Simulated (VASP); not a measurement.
A run of VASP 6.6.1:

Contents of INCAR:

```
SYSTEM = In2Bi
PREC     = Accurate       ! precision mode
ENCUT    = 520            ! plane-wave cutoff, eV
EDIFF    = 1E-7           ! SCF threshold, eV
ISMEAR   = 0              ! smearing method
SIGMA    = 0.1            ! smearing width, eV
LREAL    = .FALSE.        ! projectors in reciprocal space
LASPH    = .TRUE.         ! aspherical terms in the spheres
NELM     = 120            ! most SCF steps
ALGO     = Normal         ! electronic algorithm
ISIF     = 3              ! what is computed and relaxed
LWAVE    = .FALSE.        ! write WAVECAR
LCHARG   = .FALSE.        ! write CHGCAR
GGA      = PE             ! functional
IBRION   = 2              ! ionic algorithm
NSW      = 60             ! ionic steps
EDIFFG   = -0.005         ! ionic threshold
POTIM    = 0.3            ! step
```

File KPOINTS:

```
regular mesh
0
G
  7 7 5
  0 0 0
```

POSCAR

```
In2Bi                                   
1.0
    5.5780943300      0.0000000000     -0.0000000000
   -2.7890471650      4.8307713933     -0.0000000000
    0.0000000000      0.0000000000      6.6348246403
  In              Bi            
     4     2
Direct
     0.0000000000000000    0.0000000000000000    1.0000000000000000
     0.0000000000000000    0.0000000000000000    0.5000000000000000
     0.3333333300000021    0.6666666699999979    0.7500000000000000
     0.6666666699999979    0.3333333300000021    0.2500000000000000
     0.3333333300000021    0.6666666699999979    0.2500000000000000
     0.6666666699999979    0.3333333300000021    0.7500000000000000
```

Potentials or basis: VASP PAW PBE potentials, release 64 (In_d, Bi_d).

Command:

```sh
$ cat potpaw_PBE.64/In_d/POTCAR potpaw_PBE.64/Bi_d/POTCAR > POTCAR
$ mpirun -np 1 vasp_std > vasp.out
```

Hardware: 1 thread of Intel(R) Xeon(R) 6975P-C (Granite Rapids) (shared host).

Task: Estimate the wall time of this run.

Result: Run time: 3.3 min on 1 thread of Intel(R) Xeon(R) 6975P-C (Granite Rapids) (shared host), peak memory 0.39 GiB. Counts: scf iterations 30, k points 24, ion steps 3.
